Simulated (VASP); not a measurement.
# PIr2 (Fm-3m) in VASP: a series of runs

One crystal, PIr2, is run at these levels: LDA, PBEsol; tasks: relaxation of the atoms, relaxation of cell and atoms.

Everything below comes from runs of VASP 6.6.1. Logs are shortened: lines on timing, memory, paths and dates and some standing lists are left out, and cuts for length are marked.

## 1. The crystal as given

The structure is cubic, space group Fm-3m (No. 225). The conventional cell has a = 5.535 Å, b = 5.535 Å, c = 5.535 Å, α = 90.00°, β = 90.00°, γ = 90.00°. P (site symmetry m-3m) has 8 Ir at 2.40 Å as nearest neighbours. Ir (site symmetry -43m) is surrounded by 4 P at 2.40 Å.

## 2. Relaxation of the atoms, LDA (a relaxed cell with its volume scaled by 1.04)

INCAR reads:

```
SYSTEM = PIr2
  PREC = Accurate
  ENCUT = 600
  EDIFF = 1E-7
  ISMEAR = 1
  SIGMA = 0.1
  LREAL = .False.
  LASPH = .True.
  NELM = 80
  ALGO = Normal
  ISIF = 2
  LWAVE = .False.
  LCHARG = .False.
  GGA = CA
  IBRION = 2
  NSW = 40
  EDIFFG = -0.01
```

KPOINTS reads:

```
Automatic mesh
0
Gamma
  12 12 12
  0 0 0
```

POSCAR reads:

```
PIr2                                    
1.0
    0.0000000000      2.7950651836      2.7950651836
    2.7950651836      0.0000000000      2.7950651836
    2.7950651836      2.7950651836      0.0000000000
  P               Ir            
     1     2
Direct
     0.0000000000000000    0.0000000000000000    0.0000000000000000
     0.2500000000000000    0.2500000000000000    0.2500000000000000
     0.7500000000000000    0.7500000000000000    0.7500000000000000
```

Potentials or basis: VASP PAW LDA potentials, release 64 (P, Ir).

Run with:

```
$ cat potpaw_LDA.64/P/POTCAR potpaw_LDA.64/Ir/POTCAR > POTCAR
$ mpirun -np 1 vasp_std > vasp.out
```

OUTCAR:

```text
SYSTEM = PIr2
   PREC = Accurate
   ENCUT = 600
   EDIFF = 1E-7
   ISMEAR = 1
   LREAL = .False.
   LASPH = .True.
   NELM = 80
   ISIF = 2
   GGA = CA
   IBRION = 2
   NSW = 40
   EDIFFG = -0.01

 ion  position               nearest neighbor table
   1  0.000  0.000  0.000-   3 2.42   3 2.42   3 2.42   2 2.42   3 2.42   2 2.42   2 2.42   2 2.42

   2  0.250  0.250  0.250-   1 2.42   1 2.42   1 2.42   1 2.42   3 2.80   3 2.80   3 2.80   3 2.80
                             3 2.80   3 2.80
   3  0.750  0.750  0.750-   1 2.42   1 2.42   1 2.42   1 2.42   2 2.80   2 2.80   2 2.80   2 2.80
                             2 2.80   2 2.80

  LATTYP: Found a face centered cubic cell.
 ALAT       =     5.5901303672

  Lattice vectors:

 A1 = (   0.0000000000,   2.7950651836,   2.7950651836)
 A2 = (   2.7950651836,   0.0000000000,   2.7950651836)
 A3 = (   2.7950651836,   2.7950651836,   0.0000000000)

Analysis of symmetry for initial positions (statically):
=====================================================================
 Subroutine PRICEL returns:
 Original cell was already a primitive cell.

 Routine SETGRP: Setting up the symmetry group for a
 face centered cubic supercell.

 Subroutine GETGRP returns: Found 48 space group operations
 (whereof 48 operations were pure point group operations)
 out of a pool of 48 trial point group operations.

The static configuration has the point symmetry O_h .

Analysis of symmetry for dynamics (positions and initial velocities):
=====================================================================
 Subroutine PRICEL returns:
 Original cell was already a primitive cell.

 Routine SETGRP: Setting up the symmetry group for a
 face centered cubic supercell.

 Subroutine GETGRP returns: Found 48 space group operations
 (whereof 48 operations were pure point group operations)
 out of a pool of 48 trial point group operations.

The dynamic configuration has the point symmetry O_h .

 Subroutine INISYM returns: Found 48 space group operations
 (whereof 48 operations are pure point group operations),
 and found     1 'primitive' translations

----------------------------------------------------------------------------------------

                                     Primitive cell

  volume of cell :      43.6723

  direct lattice vectors                    reciprocal lattice vectors
     0.000000000  2.795065184  2.795065184    -0.178886705  0.178886705  0.178886705
     2.795065184  0.000000000  2.795065184     0.178886705 -0.178886705  0.178886705
     2.795065184  2.795065184  0.000000000     0.178886705  0.178886705 -0.178886705

  length of vectors
     3.952819090  3.952819090  3.952819090     0.309840861  0.309840861  0.309840861

  position of ions in fractional coordinates (direct lattice)
     0.000000000  0.000000000  0.000000000
     0.250000000  0.250000000  0.250000000
     0.750000000  0.750000000  0.750000000

  ion indices of the primitive-cell ions
   primitive index   ion index
                 1           1
                 2           2
                 3           3

----------------------------------------------------------------------------------------

 KPOINTS: Automatic mesh

Automatic generation of k-mesh.
 Grid dimensions read from file:
 generate k-points for:   12   12   12

 Generating k-lattice:

  Cartesian coordinates                     Fractional coordinates (reciprocal lattice)
    -0.014907225  0.014907225  0.014907225     0.083333333  0.000000000  0.000000000
     0.014907225 -0.014907225  0.014907225     0.000000000  0.083333333  0.000000000
     0.014907225  0.014907225 -0.014907225     0.000000000  0.000000000  0.083333333

  Length of vectors
     0.025820072  0.025820072  0.025820072

  Shift w.r.t. Gamma in fractional coordinates (k-lattice)
     0.000000000  0.000000000  0.000000000

 Subroutine IBZKPT returns following result:
 ===========================================

 Found     72 irreducible k-points:

 Following reciprocal coordinates:
            Coordinates               Weight
  0.000000  0.000000  0.000000      1.000000
  0.083333  0.000000  0.000000      8.000000
  0.166667  0.000000  0.000000      8.000000
  0.250000  0.000000  0.000000      8.000000
  0.333333  0.000000  0.000000      8.000000
  0.416667  0.000000  0.000000      8.000000
[... 16 lines left out ...]
  0.500000  0.166667  0.000000     24.000000
 -0.416667  0.166667  0.000000     24.000000
 [... further k-points ...]
   k-points           NKPTS =     72   k-points in BZ     NKDIM =     72   number of bands    NBANDS=     15
   number of dos      NEDOS =    301   number of ions     NIONS =      3
   total plane-waves  NPLWV =  32768
   dimension x,y,z NGX =    32 NGY =   32 NGZ =   32
   dimension x,y,z NGXF=    64 NGYF=   64 NGZF=   64
   ions per type =               1   2
   NGX,Y,Z   is equivalent  to a cutoff of  13.46, 13.46, 13.46 a.u.
   NGXF,Y,Z  is equivalent  to a cutoff of  26.92, 26.92, 26.92 a.u.
 SYSTEM =  PIr2
   PREC   = accura    normal or accurate (medium, high low for compatibility)
   ISTART =      0    job   : 0-new  1-cont  2-samecut
   ICHARG =      2    charge: 1-file 2-atom 10-const
   ISPIN  =      1    spin polarized calculation?
   LNONCOLLINEAR =      F non collinear calculations
   LSORBIT =      F    spin-orbit coupling
   LASPH  =      T    aspherical Exc in radial PAW
   ENCUT  =  600.0 eV  44.10 Ry    6.64 a.u.   7.89  7.89  7.89*2*pi/ulx,y,z
   NELM   =     80;   NELMIN=  2; NELMDL= -5     # of ELM steps
   EDIFF  = 0.1E-06   stopping-criterion for ELM
   LREAL  =      F    real-space projection
   EDIFFG = -.1E-01   stopping-criterion for IOM
   NSW    =     40    number of steps for IOM
   IBRION =      2    ionic relax: 0-MD 1-quasi-New 2-CG
   NFREE  =      1    steps in history (QN), initial steepest desc. (CG)
   ISIF   =      2    stress and relaxation
   ISYM   =      2    0-nonsym 1-usesym 2-fastsym
   POTIM  = 0.5000    time-step for ionic-motion
   TEBEG  =    0.0;   TEEND  =   0.0 temperature during run
   PSTRESS=    0.0 pullay stress
   NELECT =      23.0000    total number of electrons
   NUPDOWN=      -1.0000    fix difference up-down
   EMIN   =  10.00;   EMAX   =-10.00  energy-range for DOS
   EFERMI =   0.00;   METHOD = LEGACY
   ISMEAR =     1;   SIGMA  =   0.10  broadening in eV -4-tet -1-fermi 0-gaus
   EFERMI_NEDOS =   21; number of points for ismear=-14 and -15
   IALGO  =     38    algorithm
   IMIX   =      4    mixing-type and parameters
     AMIX     =   0.40;   BMIX     =  1.00
     AMIX_MAG =   1.60;   BMIX_MAG =  1.00
  volume/ion in A,a.u.               =      14.56        98.24
  Fermi-wavevector in a.u.,A,eV,Ry     =   1.322053  2.498318 23.780588  1.747824
  Thomas-Fermi vector in A             =   2.451762
   LORBIT       =      0    0 simple, 1 ext, 2 COOP (PROOUT), +10 PAW based schemes
   GGA     = CA    functional components
   LHFCALC =     F    Hartree Fock is set to
   AEXX    =    0.0000 exact exchange contribution
   IVDW    =     0    specifies the selected vdW correction
   LEPSILON=     F    determine dielectric tensor
   LRPA    =     F    only Hartree local field effects (RPA)
 conjugate gradient relaxation of ions
 non-spin polarized calculation
 Methfessel and Paxton  Order N= 1 SIGMA  =   0.10
  energy-cutoff  :      600.00
  volume of cell :       43.67
 maximum number of plane-waves:      1475
   NGX = 15   NGY = 15   NGZ = 15

 number of electron      23.0000002 magnetization

 Free energy of the ion-electron system (eV)
  ---------------------------------------------------
  ext. energy  EPLUGINS =         0.00000000
  ---------------------------------------------------
  free energy    TOTEN  =       -27.97429154 eV

  energy without entropy =      -27.97386264  energy(sigma->0) =      -27.97414858

 E-fermi :   9.4197     XC(G=0): -12.9713

 val. band max:        9.3939829839   @ k =   0.4167   0.3333   0.0000
 cond. band min:       9.4595629003   @ k =   0.3333   0.1667   0.0000
 fundamental gap:      0.0655799164
 Fermi energy:         9.4197342667

 k-point     1 :       0.0000    0.0000    0.0000
  band No.  band energies     occupation
      1      -4.7884      2.00000
      2       2.0799      2.00000
      3       2.0799      2.00000
      4       2.0799      2.00000
      5       3.6760      2.00000
      6       3.6760      2.00000
      7       8.8746      2.00000
      8       8.8746      2.00000
      9       8.8746      2.00000
     10       9.7346     -0.00008
     11      10.9073     -0.00000
     12      10.9073     -0.00000
     13      13.6716      0.00000
     14      13.6716      0.00000
     15      13.6716      0.00000

 k-point     2 :       0.0833    0.0000    0.0000
  band No.  band energies     occupation
      1      -4.7037      2.00000
      2       2.0385      2.00000
      3       2.1366      2.00000
      4       2.1366      2.00000
      5       3.7515      2.00000
      6       3.7515      2.00000
      7       8.6898      2.00000
      8       8.7603      2.00000
      9       8.7603      2.00000
     10       9.9538     -0.00000
     11      10.5605     -0.00000
     12      10.5605     -0.00000
     13      13.0069      0.00000
     14      13.5795      0.00000
     15      13.5795      0.00000
[... 365 lines left out ...]
      3       2.9390      2.00000
      4       3.4592      2.00000
      5       5.2414      2.00000
      6       5.3246      2.00000
      7       5.8843      2.00000
      8       6.5942      2.00000
      9       6.9299      2.00000
     10       7.7503      2.00000
     11       7.8230      2.00000
     12       7.9857      2.00000
     13      11.9153      0.00000
     14      12.6388      0.00000
     15      14.0078      0.00000

 k-point    24 :      -0.4167    0.1667    0.0000
  band No.  band energies     occupation
      1      -3.1547      2.00000
      2       1.9714      2.00000
      3       2.8228      2.00000
      4       3.3550      2.00000
      5       5.1772      2.00000
      6       5.8207      2.00000
      7       5.8789      2.00000
      8       6.3486      2.00000
      9       6.9373      2.00000
     10       7.4347      2.00000
     11       7.5344      2.00000
     12       8.1663      2.00000
     13      12.0164      0.00000
     14      12.6248      0.00000
     15      13.9875      0.00000

 [... further k-points ...]

------------------------ aborting loop because EDIFF is reached ----------------------------------------

  FORCE on cell =-STRESS in cart. coord.  units (eV):
  Direction    XX          YY          ZZ          XY          YZ          ZX
  --------------------------------------------------------------------------------------
  -------------------------------------------------------------------------------------
  Total       -3.0802546     -3.0802546     -3.0802546     -0.0000000      0.0000000     -0.0000000
  in kB     -113.0033653   -113.0033653   -113.0033653     -0.0000000      0.0000000     -0.0000000
  external PRESSURE =    -113.0033653 kB  Pullay stress =       0.0000000 kB

 VOLUME and BASIS-vectors are now :
 -----------------------------------------------------------------------------
  energy-cutoff  :      600.00
  volume of cell :       43.67
      direct lattice vectors                 reciprocal lattice vectors
     0.000000000  2.795065184  2.795065184    -0.178886705  0.178886705  0.178886705
     2.795065184  0.000000000  2.795065184     0.178886705 -0.178886705  0.178886705
     2.795065184  2.795065184  0.000000000     0.178886705  0.178886705 -0.178886705

 POSITION                                       TOTAL-FORCE (eV/Angst)
 -----------------------------------------------------------------------------------
      0.00000      0.00000      0.00000        -0.000000      0.000000      0.000000
      1.39753      1.39753      1.39753         0.000000      0.000000      0.000000
      4.19260      4.19260      4.19260        -0.000000     -0.000000     -0.000000
 -----------------------------------------------------------------------------------
    total drift:                               -0.000000     -0.000000      0.000000

  FREE ENERGIE OF THE ION-ELECTRON SYSTEM (eV)
  ---------------------------------------------------
  free  energy   TOTEN  =       -27.9742915421 eV

  energy  without entropy=      -27.9738626421  energy(sigma->0) =      -27.97414858

 reached required accuracy - stopping structural energy minimisation
```

Wall time 19 s (1 thread of Intel Xeon 6975P-C (Granite Rapids), shared host); peak memory 0.19 GiB.

What came out:

```
Free energy             : -27.9743 eV
Pressure after relaxing : -11.3 GPa
Band gap on the k mesh  : none (metal or under the smearing width)
```

Final structure:
```
P Ir
1.0
     0.00000    2.79507    2.79507
     2.79507    0.00000    2.79507
     2.79507    2.79507    0.00000
P Ir
1 2
Cartesian
  0.0000 0.0000 0.0000
  1.3975 1.3975 1.3975
  4.1926 4.1926 4.1926
```

Caveat: the relaxation stopped at its first step, so nothing moved.

## 3. Relaxation of the atoms, LDA (a relaxed cell with its volume scaled by 1.06)

INCAR is that of step 2.

KPOINTS is that of step 2.

POSCAR reads:

```
PIr2                                    
1.0
    0.0000000000      2.8128686265      2.8128686265
    2.8128686265      0.0000000000      2.8128686265
    2.8128686265      2.8128686265      0.0000000000
  P               Ir            
     1     2
Direct
     0.0000000000000000    0.0000000000000000    0.0000000000000000
     0.2500000000000000    0.2500000000000000    0.2500000000000000
     0.7500000000000000    0.7500000000000000    0.7500000000000000
```

Potentials or basis: VASP PAW LDA potentials, release 64 (P, Ir).

Run with:

```
$ cat potpaw_LDA.64/P/POTCAR potpaw_LDA.64/Ir/POTCAR > POTCAR
$ mpirun -np 1 vasp_std > vasp.out
```

Run time: 19 s. Hardware: 1 thread of Intel Xeon 6975P-C (Granite Rapids), shared host; peak memory 0.19 GiB.

Results (log left out):

| Item | Value |
| --- | --- |
| Free energy | -27.9026 eV |
| Pressure after relaxing | -16.0 GPa |
| Band gap on the k mesh | none (metal or under the smearing width) |

Final structure:
```xyz
3
Lattice="0.0000 2.8129 2.8129 2.8129 0.0000 2.8129 2.8129 2.8129 0.0000" Properties=species:S:1:pos:R:3 pbc="T T T"
P     0.0000    0.0000    0.0000
Ir    1.4064    1.4064    1.4064
Ir    4.2193    4.2193    4.2193
```

Levels at points of the mesh, in eV from the Fermi level:
```
           k point  band 9  band 10  band 11  band 12  band 13  band 14  band 15
(0.00, 0.00, 0.00)   -0.54     0.26     1.43     1.43     4.16     4.16     4.16
(0.50, 0.00, 0.00)   -2.64    -2.47    -2.47    -2.35     3.35     4.09     4.09
(0.50, 0.50, 0.00)   -2.29    -0.80    -0.80    -0.10     1.30     1.53     5.09
```

Caveat: the relaxation stopped at its first step, so nothing moved.

## 4. Relaxation of cell and atoms, PBEsol

INCAR reads:

```
ALGO = Normal ; EDIFF = 1E-6
EDIFFG = -0.01 ; ENCUT = 600
GGA = PS ; IBRION = 2
ISIF = 3 ; ISMEAR = 1
LASPH = T ; LCHARG = F
LREAL = F ; LWAVE = F
NELM = 80 ; NSW = 90
PREC = Accurate ; SIGMA = 0.1
```

KPOINTS reads:

```
k-points
0
Gamma
  12 12 12
```

POSCAR reads:

```
PIr2
1.0
    0.0000000000      2.7675000000      2.7675000000
    2.7675000000      0.0000000000      2.7675000000
    2.7675000000      2.7675000000      0.0000000000
P Ir
1 2
Direct
    0.0000000000      0.0000000000      0.0000000000
    0.2500000000      0.2500000000      0.2500000000
    0.7500000000      0.7500000000      0.7500000000
```

Potentials or basis: VASP PAW PBE potentials, release 64 (P, Ir).

Run with:

```
$ cat potpaw_PBE.64/P/POTCAR potpaw_PBE.64/Ir/POTCAR > POTCAR
$ mpirun -np 1 vasp_std > vasp.out
```

Run time: 36 s. Hardware: 1 thread of Intel Xeon 6975P-C (Granite Rapids), shared host; peak memory 0.22 GiB.

It converged, with:

```yaml
Free_energy: -26.7135 eV
Relaxed_volume: 14.17 Å³/atom
Relaxed_cell: a = 3.917 Å, b = 3.917 Å, c = 3.917 Å, α = 60.00°, β = 60.00°, γ = 60.00°
Space_group_after_relaxing_to_0.05_Å: Fm-3m (No. 225)
Energy_gained_by_relaxing: 0.1 meV/atom
Ionic_steps: 3
Pressure_after_relaxing: 0.0 GPa
Band_gap_on_the_k_mesh: none (metal or under the smearing width)
```

Step by step:
| step | energy change (eV) | largest force (eV/Å) | pressure (GPa) | volume (Å³) |
| --- | --- | --- | --- | --- |
| 1 | 0.0000 | 0.0000 | 0.87 | 42.39 |
| 2 | 0.0025 | 0.0000 | -2.50 | 42.86 |
| 3 | -0.0003 | 0.0000 | 0.01 | 42.51 |

Final structure:
```yaml
crystal:
  lattice:
    - [0.00000, 2.77005, 2.77005]
    - [2.77005, 0.00000, 2.77005]
    - [2.77005, 2.77005, 0.00000]
  atoms:
    - { symbol: P, position: [0.00000, 0.00000, 0.00000] }
    - { symbol: Ir, position: [0.25000, 0.25000, 0.25000] }
    - { symbol: Ir, position: [0.75000, 0.75000, 0.75000] }
```

Levels at points of the mesh, in eV from the Fermi level:
| k point | band 10 | band 11 | band 12 | band 13 | band 14 | band 15 |
| --- | --- | --- | --- | --- | --- | --- |
| (0.00, 0.00, 0.00) | 0.41 | 1.60 | 1.60 | 4.42 | 4.42 | 4.42 |
| (0.50, 0.00, 0.00) | -2.63 | -2.63 | -2.52 | 3.75 | 4.39 | 4.39 |
| (0.50, 0.50, 0.00) | -0.90 | -0.90 | -0.08 | 1.45 | 1.71 | 5.40 |

Caveat: the PAW data sets were made with another functional, which shifts forces and pressure a little. The run has no spin-orbit coupling, so splittings on Ir are missing.

## 5. Summary

```csv
task,level,potentials or basis,cell,gap on the mesh (eV),pressure (GPa)
relaxation of the atoms,LDA,"VASP PAW LDA potentials, release 64 (P, Ir)",atoms relaxed from: a relaxed cell with its volume scaled by 1.04,none,-11.3
relaxation of the atoms,LDA,"VASP PAW LDA potentials, release 64 (P, Ir)",atoms relaxed from: a relaxed cell with its volume scaled by 1.06,none,-16.0
relaxation of cell and atoms,PBEsol,"VASP PAW PBE potentials, release 64 (P, Ir)",relaxed,none,0.0
```

Alike in all rows: no spin polarisation; k mesh 12 × 12 × 12; cutoff (eV) 600; smearing methfessel-paxton 0.1 eV.

Caveats: the relaxation stopped at its first step, so nothing moved (some runs); the PAW data sets were made with another functional, which shifts forces and pressure a little (some runs).

Total energies depend on the potentials used, so only differences within one code and one set of settings carry meaning.
